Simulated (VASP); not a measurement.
# GdSi2Rh2 with LDA + U: from relaxation to properties, part 8 of 9

What structure and properties does LDA + U give GdSi2Rh2, and how near are they to the measured ones? The start is a computed cell from the Materials Project.

VASP 6.6.1; LDA, DFT+U (Gd f 7 eV, Rh d 4 eV), spin-polarised from a ferromagnetic start; plane waves and PAW (Gd, Si, Rh_pv).

Still holding for the runs below: The cell holds one magnetic atom, so no antiferromagnetic order fits into it. Experiment finds antiferromagnetic order in this phase (below 107 K, arxiv:1612.00781), so this ferromagnetic run describes another state. A U on the itinerant d states of such a compound is hard to justify; it moves the bands at the Fermi level and favours large moments.

So far, moment of the cell, from the last line of the log (μB): step 3 (relaxing cell and atoms (LDA + U)) 7.24; step 7 (density of states (LDA + U)) 7.22. The relaxed cell has a = 3.984, c = 9.850 Å (conventional setting).

## 9. Field gradients at the nuclei (LDA + U)

Field gradients probe how far the charge around each nucleus departs from cubic symmetry; LASPH keeps the non-spherical terms inside the spheres.

Contents of INCAR:

```
SYSTEM = GdSi2Rh2
PREC = Accurate
ENCUT = 450
EDIFF = 1E-07
NELM = 150
ISMEAR = 1
SIGMA = 0.2
LREAL = .FALSE.
ALGO = Normal
GGA = CA
NBANDS = 37
ISPIN = 2
MAGMOM = 6.936 -0.004 -0.004 0.01 0.01
LDAU = .TRUE.
LDAUTYPE = 2
LDAUL = 3 -1 2
LDAUU = 7 0 4
LDAUJ = 0 0 0
LDAUPRINT = 1
LASPH = .TRUE.
LMAXMIX = 6
AMIX = 0.2
BMIX = 1E-04
AMIX_MAG = 0.8
BMIX_MAG = 1E-04
LORBIT = 11
LWAVE = .FALSE.
LCHARG = .FALSE.
KPAR = 4
LEFG = .TRUE.
```

Contents of POSCAR:

```
GdSi2Rh2
1.0
   -1.9920775100      1.9920775100      4.9248211140
    1.9920775100     -1.9920775100      4.9248211140
    1.9920775100      1.9920775100     -4.9248211140
Gd Si Rh
1 2 2
Direct
    0.0000000000      0.0000000000      0.0000000000
    0.6239707304      0.6239707304      0.0000000000
    0.3760292696      0.3760292696      0.0000000000
    0.7500000000      0.2500000000      0.5000000000
    0.2500000000      0.7500000000      0.5000000000
```

Contents of KPOINTS:

```
Automatic mesh
0
Gamma
7 7 7
0 0 0
```

The projector-augmented-wave data sets are Gd, Si and Rh_pv (PBE family, release 64).

Started as:

```
> mpirun -np 4 vasp_std
```

Log:

```text
[... set-up lines as in an earlier step ...]
 entering main loop
       N       E                     dE             d eps       ncg     rms          rms(c)
DAV:   1     0.451608324153E+03    0.45161E+03   -0.25107E+04  9529   0.599E+03
DAV:   2     0.138005791677E+02   -0.43781E+03   -0.40541E+03  9141   0.858E+02
DAV:   3    -0.306457565644E+02   -0.44446E+02   -0.42682E+02  9145   0.164E+02
DAV:   4    -0.341039255327E+02   -0.34582E+01   -0.34392E+01 11434   0.334E+01
DAV:   5    -0.342985209857E+02   -0.19460E+00   -0.19431E+00 10524   0.885E+00    0.483E+01
DAV:   6    -0.385324772468E+02   -0.42340E+01   -0.71403E+00  8376   0.116E+02    0.415E+01
DAV:   7    -0.388202413611E+02   -0.28776E+00   -0.20198E+00  9956   0.255E+01    0.382E+01
DAV:   8    -0.388399726492E+02   -0.19731E-01   -0.38746E-01 10526   0.713E+00    0.278E+01
DAV:   9    -0.388634286864E+02   -0.23456E-01   -0.44993E-01  9840   0.560E+00    0.103E+01
DAV:  10    -0.388507505212E+02    0.12678E-01   -0.10593E-01  9136   0.257E+00    0.352E+00
DAV:  11    -0.388535331765E+02   -0.27827E-02   -0.13789E-02 10348   0.692E-01    0.254E+00
DAV:  12    -0.388536379456E+02   -0.10477E-03   -0.18259E-03 10244   0.382E-01    0.194E+00
DAV:  13    -0.388537096580E+02   -0.71712E-04   -0.42582E-03  8796   0.825E-01    0.469E-01
DAV:  14    -0.388537842816E+02   -0.74624E-04   -0.54162E-04 10636   0.237E-01    0.198E-01
DAV:  15    -0.388537663266E+02    0.17955E-04   -0.13540E-04  8760   0.782E-02    0.968E-02
DAV:  16    -0.388537778935E+02   -0.11567E-04   -0.23199E-05  9978   0.394E-02    0.496E-02
DAV:  17    -0.388537843419E+02   -0.64483E-05   -0.56309E-06  9514   0.157E-02    0.261E-02
DAV:  18    -0.388537878958E+02   -0.35539E-05   -0.25974E-06  8934   0.114E-02    0.134E-02
DAV:  19    -0.388537886638E+02   -0.76802E-06   -0.77323E-07  7638   0.779E-03    0.929E-03
DAV:  20    -0.388537893260E+02   -0.66220E-06   -0.63189E-07  6882   0.641E-03    0.337E-03
DAV:  21    -0.388537893910E+02   -0.64996E-07   -0.95178E-08  4152   0.378E-03
ion   1
     0.0000000    -0.0000000     0.0000000     0.8106564    -0.0000000    -0.0000000
     0.0000627    -0.0000000     0.0000000     0.8106564    -0.0000000    -0.0000000
     0.0000864    -0.0000000     0.0000000     0.8106564    -0.0000000    -0.0000000
     0.0001190    -0.0000000     0.0000000     0.8106563    -0.0000000    -0.0000000
     0.0001638    -0.0000000     0.0000000     0.8106562    -0.0000000    -0.0000000

     0.0000000     0.0000000    -0.0000000    58.4888891    -0.0000000    -0.0000000
     0.0000627     0.0000000    -0.0000000    58.4537342    -0.0000000    -0.0000000
     0.0000864     0.0000000    -0.0000000    58.4362412    -0.0000000    -0.0000000
     0.0001190     0.0000000    -0.0000000    58.4091174    -0.0000000    -0.0000000
     0.0001638     0.0000000    -0.0000000    58.3672407    -0.0000000    -0.0000000

ion   2
     0.0000000     0.0000000     0.0000000    -0.1413008     0.0000000     0.0000000
     0.0000353     0.0000000     0.0000000    -0.1413008     0.0000000     0.0000000
     0.0000487     0.0000000     0.0000000    -0.1413008     0.0000000     0.0000000
     0.0000670     0.0000000     0.0000000    -0.1413008     0.0000000     0.0000000
     0.0000923     0.0000000     0.0000000    -0.1413008     0.0000000     0.0000000

     0.0000000     0.0000000     0.0000000    -7.8142478     0.0000000     0.0000000
     0.0000353     0.0000000     0.0000000    -7.8142333     0.0000000     0.0000000
     0.0000487     0.0000000     0.0000000    -7.8142244     0.0000000     0.0000000
     0.0000670     0.0000000     0.0000000    -7.8142095     0.0000000     0.0000000
     0.0000923     0.0000000     0.0000000    -7.8141849     0.0000000     0.0000000

ion   3
     0.0000000     0.0000000    -0.0000000    -0.1413008     0.0000000    -0.0000000
     0.0000353     0.0000000    -0.0000000    -0.1413008     0.0000000    -0.0000000
     0.0000487     0.0000000    -0.0000000    -0.1413008     0.0000000    -0.0000000
     0.0000670     0.0000000    -0.0000000    -0.1413008     0.0000000    -0.0000000
     0.0000923     0.0000000    -0.0000000    -0.1413008     0.0000000    -0.0000000

     0.0000000     0.0000000    -0.0000000    -7.8142478     0.0000000    -0.0000000
     0.0000353     0.0000000    -0.0000000    -7.8142333     0.0000000    -0.0000000
     0.0000487     0.0000000    -0.0000000    -7.8142244     0.0000000    -0.0000000
     0.0000670     0.0000000    -0.0000000    -7.8142095     0.0000000    -0.0000000
     0.0000923     0.0000000    -0.0000000    -7.8141849     0.0000000    -0.0000000

ion   4
     0.0000000     0.0000000    -0.0000000     3.9843389    -0.0000000     0.0000000
     0.0000545     0.0000000    -0.0000000     3.9843389    -0.0000000     0.0000000
     0.0000750     0.0000000    -0.0000000     3.9843388    -0.0000000     0.0000000
     0.0001033     0.0000000    -0.0000000     3.9843388    -0.0000000     0.0000000
     0.0001422     0.0000000    -0.0000000     3.9843387    -0.0000000     0.0000000

     0.0000000     0.0000000    -0.0000000     6.7065381    -0.0000000     0.0000000
     0.0000545     0.0000000    -0.0000000     6.7135313    -0.0000000     0.0000000
     0.0000750     0.0000000    -0.0000000     6.7175011    -0.0000000     0.0000000
     0.0001033     0.0000000    -0.0000000     6.7239705    -0.0000000     0.0000000
     0.0001422     0.0000000    -0.0000000     6.7344713    -0.0000000     0.0000000

ion   5
     0.0000000     0.0000000     0.0000000     3.9843389     0.0000000    -0.0000000
     0.0000545     0.0000000     0.0000000     3.9843389     0.0000000    -0.0000000
     0.0000750     0.0000000     0.0000000     3.9843388     0.0000000    -0.0000000
     0.0001033     0.0000000     0.0000000     3.9843388     0.0000000    -0.0000000
     0.0001422     0.0000000     0.0000000     3.9843387     0.0000000    -0.0000000

     0.0000000     0.0000000     0.0000000     6.7065381     0.0000000    -0.0000000
     0.0000545     0.0000000     0.0000000     6.7135313     0.0000000    -0.0000000
     0.0000750     0.0000000     0.0000000     6.7175011     0.0000000    -0.0000000
     0.0001033     0.0000000     0.0000000     6.7239705     0.0000000    -0.0000000
     0.0001422     0.0000000     0.0000000     6.7344713     0.0000000    -0.0000000

   1 F= -.38853789E+02 E0= -.38852374E+02  d E =-.424515E-02  mag=     7.2445
```

The job ended after 1.9 min (4 MPI ranks of Intel Xeon Platinum 8259CL at 2.50GHz (Skylake/Cascade Lake), shared host; peak memory 1.4 GiB; 7.7 min of CPU time).

Parts of OUTCAR (step 9):

```text
   NELECT =      56.0000    total number of electrons

atom =   1  type =  1  l = 3

 onsite density matrix

spin component  1

  0.9902 -0.0000  0.0002  0.0000 -0.0000  0.0000  0.0000
 -0.0000  0.9905 -0.0000  0.0000  0.0000  0.0000 -0.0000
  0.0002 -0.0000  0.9908 -0.0000  0.0000 -0.0000 -0.0000
  0.0000  0.0000 -0.0000  0.9911 -0.0000 -0.0000  0.0000
 -0.0000  0.0000  0.0000 -0.0000  0.9908 -0.0000 -0.0002
  0.0000  0.0000 -0.0000 -0.0000 -0.0000  0.9910  0.0000
  0.0000 -0.0000 -0.0000  0.0000 -0.0002  0.0000  0.9902

spin component  2

  0.0027  0.0000 -0.0006  0.0000  0.0000 -0.0000  0.0000
  0.0000  0.0030  0.0000 -0.0000  0.0000 -0.0000  0.0000
 -0.0006  0.0000  0.0038 -0.0000 -0.0000  0.0000  0.0000
  0.0000 -0.0000 -0.0000  0.0030 -0.0000  0.0000  0.0000
  0.0000  0.0000 -0.0000 -0.0000  0.0038  0.0000  0.0006
 -0.0000 -0.0000  0.0000  0.0000  0.0000  0.0045 -0.0000
  0.0000  0.0000  0.0000  0.0000  0.0006 -0.0000  0.0027

 occupancies and eigenvectors

  o =  0.0025  v =  0.0000  0.0000  0.0000  0.0000  0.0000  0.0000  0.0000  0.9143  0.0000  0.4050 -0.0000 -0.0001 -0.0000  0.0001      0.0000  0.0000  0.0000  0.0000  0.0000  0.0000  0.0000  0.0000  0.0000  0.0000  0.0000  0.0000  0.0000  0.0000
  o =  0.0025  v =  0.0000  0.0000  0.0000  0.0000  0.0000  0.0000  0.0000 -0.0001  0.0000 -0.0001 -0.0000 -0.4050  0.0000  0.9143      0.0000  0.0000  0.0000  0.0000  0.0000  0.0000  0.0000  0.0000  0.0000  0.0000  0.0000  0.0000  0.0000  0.0000
  o =  0.0030  v =  0.0000  0.0000  0.0000  0.0000  0.0000  0.0000  0.0000  0.0000 -1.0000 -0.0000  0.0000  0.0000 -0.0000  0.0000      0.0000  0.0000  0.0000  0.0000  0.0000  0.0000  0.0000  0.0000  0.0000  0.0000  0.0000  0.0000  0.0000  0.0000
  o =  0.0030  v =  0.0000  0.0000  0.0000  0.0000  0.0000  0.0000  0.0000 -0.0000 -0.0000 -0.0000 -1.0000  0.0000  0.0000 -0.0000      0.0000  0.0000  0.0000  0.0000  0.0000  0.0000  0.0000  0.0000  0.0000  0.0000  0.0000  0.0000  0.0000  0.0000
  o =  0.0041  v =  0.0000  0.0000  0.0000  0.0000  0.0000  0.0000  0.0000 -0.4050 -0.0000  0.9143 -0.0000  0.0000 -0.0000  0.0000      0.0000  0.0000  0.0000  0.0000  0.0000  0.0000  0.0000  0.0000  0.0000  0.0000  0.0000  0.0000  0.0000  0.0000
  o =  0.0041  v =  0.0000  0.0000  0.0000  0.0000  0.0000  0.0000  0.0000  0.0000  0.0000 -0.0000  0.0000  0.9143 -0.0000  0.4050      0.0000  0.0000  0.0000  0.0000  0.0000  0.0000  0.0000  0.0000  0.0000  0.0000  0.0000  0.0000  0.0000  0.0000
  o =  0.0045  v =  0.0000  0.0000  0.0000  0.0000  0.0000  0.0000  0.0000  0.0000  0.0000 -0.0000 -0.0000 -0.0000 -1.0000  0.0000      0.0000  0.0000  0.0000  0.0000  0.0000  0.0000  0.0000  0.0000  0.0000  0.0000  0.0000  0.0000  0.0000  0.0000
  o =  0.9901  v =  0.9478 -0.0000 -0.3190 -0.0000 -0.0000 -0.0000 -0.0000  0.0000  0.0000  0.0000  0.0000  0.0000  0.0000  0.0000      0.0000  0.0000  0.0000  0.0000  0.0000  0.0000  0.0000  0.0000  0.0000  0.0000  0.0000  0.0000  0.0000  0.0000
  o =  0.9901  v =  0.0000  0.0000 -0.0000 -0.0000  0.3190 -0.0000  0.9478  0.0000  0.0000  0.0000  0.0000  0.0000  0.0000  0.0000      0.0000  0.0000  0.0000  0.0000  0.0000  0.0000  0.0000  0.0000  0.0000  0.0000  0.0000  0.0000  0.0000  0.0000
  o =  0.9905  v =  0.0000  1.0000  0.0000  0.0000 -0.0000 -0.0000 -0.0000  0.0000  0.0000  0.0000  0.0000  0.0000  0.0000  0.0000      0.0000  0.0000  0.0000  0.0000  0.0000  0.0000  0.0000  0.0000  0.0000  0.0000  0.0000  0.0000  0.0000  0.0000
  o =  0.9909  v = -0.0002 -0.0000 -0.0005  0.0000 -0.9478  0.0000  0.3190  0.0000  0.0000  0.0000  0.0000  0.0000  0.0000  0.0000      0.0000  0.0000  0.0000  0.0000  0.0000  0.0000  0.0000  0.0000  0.0000  0.0000  0.0000  0.0000  0.0000  0.0000
  o =  0.9909  v =  0.3190 -0.0000  0.9478  0.0000 -0.0005  0.0000  0.0002  0.0000  0.0000  0.0000  0.0000  0.0000  0.0000  0.0000      0.0000  0.0000  0.0000  0.0000  0.0000  0.0000  0.0000  0.0000  0.0000  0.0000  0.0000  0.0000  0.0000  0.0000
[...]
-0.0000  0.0000  0.7363  0.0000  0.0000
  0.0000 -0.0000  0.0000  0.7879  0.0000
  0.0000 -0.0000  0.0000  0.0000  0.8240

 occupancies and eigenvectors

  o =  0.6350  v =  0.0000  0.0000  0.0000  0.0000  0.0000  1.0000  0.0000  0.0000  0.0000  0.0000      0.0000  0.0000  0.0000  0.0000  0.0000  0.0000  0.0000  0.0000  0.0000  0.0000
  o =  0.6443  v =  1.0000  0.0000  0.0000  0.0000  0.0000  0.0000  0.0000  0.0000  0.0000  0.0000      0.0000  0.0000  0.0000  0.0000  0.0000  0.0000  0.0000  0.0000  0.0000  0.0000
  o =  0.7324  v =  0.0000 -0.0000  1.0000  0.0000  0.0000  0.0000  0.0000  0.0000  0.0000  0.0000      0.0000  0.0000  0.0000  0.0000  0.0000  0.0000  0.0000  0.0000  0.0000  0.0000
  o =  0.7363  v =  0.0000  0.0000  0.0000  0.0000  0.0000  0.0000 -0.0000  1.0000 -0.0000  0.0000      0.0000  0.0000  0.0000  0.0000  0.0000  0.0000  0.0000  0.0000  0.0000  0.0000
  o =  0.7879  v =  0.0000  0.0000  0.0000  0.0000  0.0000  0.0000 -0.3983 -0.0000  0.9172 -0.0000      0.0000  0.0000  0.0000  0.0000  0.0000  0.0000  0.0000  0.0000  0.0000  0.0000
  o =  0.7879  v =  0.0000  0.0000  0.0000  0.0000  0.0000  0.0000 -0.9172 -0.0000 -0.3983 -0.0000      0.0000  0.0000  0.0000  0.0000  0.0000  0.0000  0.0000  0.0000  0.0000  0.0000
  o =  0.7906  v =  0.0000  0.0819 -0.0000  0.9966 -0.0000  0.0000  0.0000  0.0000  0.0000  0.0000      0.0000  0.0000  0.0000  0.0000  0.0000  0.0000  0.0000  0.0000  0.0000  0.0000
  o =  0.7906  v =  0.0000  0.9966  0.0000 -0.0819 -0.0000  0.0000  0.0000  0.0000  0.0000  0.0000      0.0000  0.0000  0.0000  0.0000  0.0000  0.0000  0.0000  0.0000  0.0000  0.0000
  o =  0.8240  v =  0.0000  0.0000  0.0000  0.0000  0.0000  0.0000  0.0000  0.0000  0.0000 -1.0000      0.0000  0.0000  0.0000  0.0000  0.0000  0.0000  0.0000  0.0000  0.0000  0.0000
  o =  0.8244  v =  0.0000 -0.0000  0.0000 -0.0000 -1.0000  0.0000  0.0000  0.0000  0.0000  0.0000      0.0000  0.0000  0.0000  0.0000  0.0000  0.0000  0.0000  0.0000  0.0000  0.0000

 E-fermi :   8.8936

 spin component 1
 k-point     1 :       0.0000    0.0000    0.0000
  band No.  band energies     occupation
    ...
     28       6.8951      1.00000
     29       6.9420      1.00000
     30       7.8802      1.00000
     31       7.8802      1.00000
     32       8.0451      1.00000
     33       8.9909      0.13740
     34      11.3043     -0.00000
     35      11.3043     -0.00000
     36      11.5038     -0.00000
     37      12.8871     -0.00000

 k-point     2 :       0.1429    0.0000    0.0000
  band No.  band energies     occupation
    ...
     28       6.7372      1.00000
     29       7.0953      1.00000
     30       7.4309      1.00000
     31       7.6633      1.00000
     32       8.1331      1.00000
     33       9.3462     -0.00313
     34      10.1683     -0.00000
     35      10.9274     -0.00000
     36      13.0546      0.00000
     37      13.2514      0.00000

  Total       -0.0075927     -0.0075927     -0.0458729      0.0000000      0.0000000     -0.0000000
  in kB       -0.1556115     -0.1556115     -0.9401643      0.0000000      0.0000000     -0.0000000
  external PRESSURE =      -0.4171291 kB  Pullay stress =       0.0000000 kB

 POSITION                                       TOTAL-FORCE (eV/Angst)
 -----------------------------------------------------------------------------------
      0.00000      0.00000      0.00000         0.000000      0.000000      0.000000
      0.00000      0.00000      6.14589        -0.000000     -0.000000     -0.009485
      0.00000      0.00000      3.70375        -0.000000     -0.000000      0.009485
     -0.00000      1.99208      2.46241         0.000000      0.000000      0.000000
      1.99208     -0.00000      2.46241         0.000000      0.000000     -0.000000
 -----------------------------------------------------------------------------------
    total drift:                                0.000000     -0.000000     -0.000000

  FREE ENERGIE OF THE ION-ELECTRON SYSTEM (eV)
  ---------------------------------------------------
  free  energy   TOTEN  =       -38.8537893910 eV

  energy  without entropy=      -38.8495442456  energy(sigma->0) =      -38.85237434

 Electric field gradients after diagonalization (V/A^2)
 (convention: |V_zz| > |V_xx| > |V_yy|)
----------------------------------------------------------------------
 ion       V_xx      V_yy      V_zz     asymmetry (V_yy - V_xx)/ V_zz
----------------------------------------------------------------------
   1      36.877    36.877   -73.754       0.000
   2      -5.153    -5.153    10.306       0.000
   3      -5.153    -5.153    10.306       0.000
   4       4.033     4.029    -8.061       0.001
   5       4.033     4.029    -8.061       0.001
----------------------------------------------------------------------

[... 10 parts as in an earlier step ...]

[... 13 further parts left out ...]
```

This step gave:

```
SCF cycles                                        : 21
irreducible k-points                              : 40
free energy (TOTEN)                               : -38.85 eV
Fermi energy                                      : 8.894 eV
pressure                                          : -0.04171 GPa
moment of the cell, from the last line of the log : 7.245 μB
```

Electric field gradients, by row:

```
atom  Vxx (V/Å²)  Vyy (V/Å²)  Vzz (V/Å²)  asymmetry
 Gd1       36.88       36.88      -73.75          0
 Si2      -5.153      -5.153       10.31          0
 Si3      -5.153      -5.153       10.31          0
 Rh4       4.033       4.029      -8.061      0.001
 Rh5       4.033       4.029      -8.061      0.001
```

The largest gradient, -73.75 V/Å², sits on Gd1; times the quadrupole moment of a nucleus that has one, it gives the coupling that NMR and NQR see.

(Part 8 of 9 ends here.)

[Lines on the potential files, build, host, timing and source positions are cut from VASP's logs without a mark.]

[Logs are printed without paths, hosts, clocks, repeated set-up lines and the standing remarks that a program may print on its own settings, such as how far it seeks lower states.]

[Hosts, paths, dates, database ids (printed as entryN), source tags and the programs' standing remarks are cut or masked in the printed files.]

[A measured line is paired with the nearest computed mode of its activity, which favours agreement.]

[In band tables of VASP the shares of atoms and orbitals are scaled to a sum of 1 inside the atoms' spheres.]
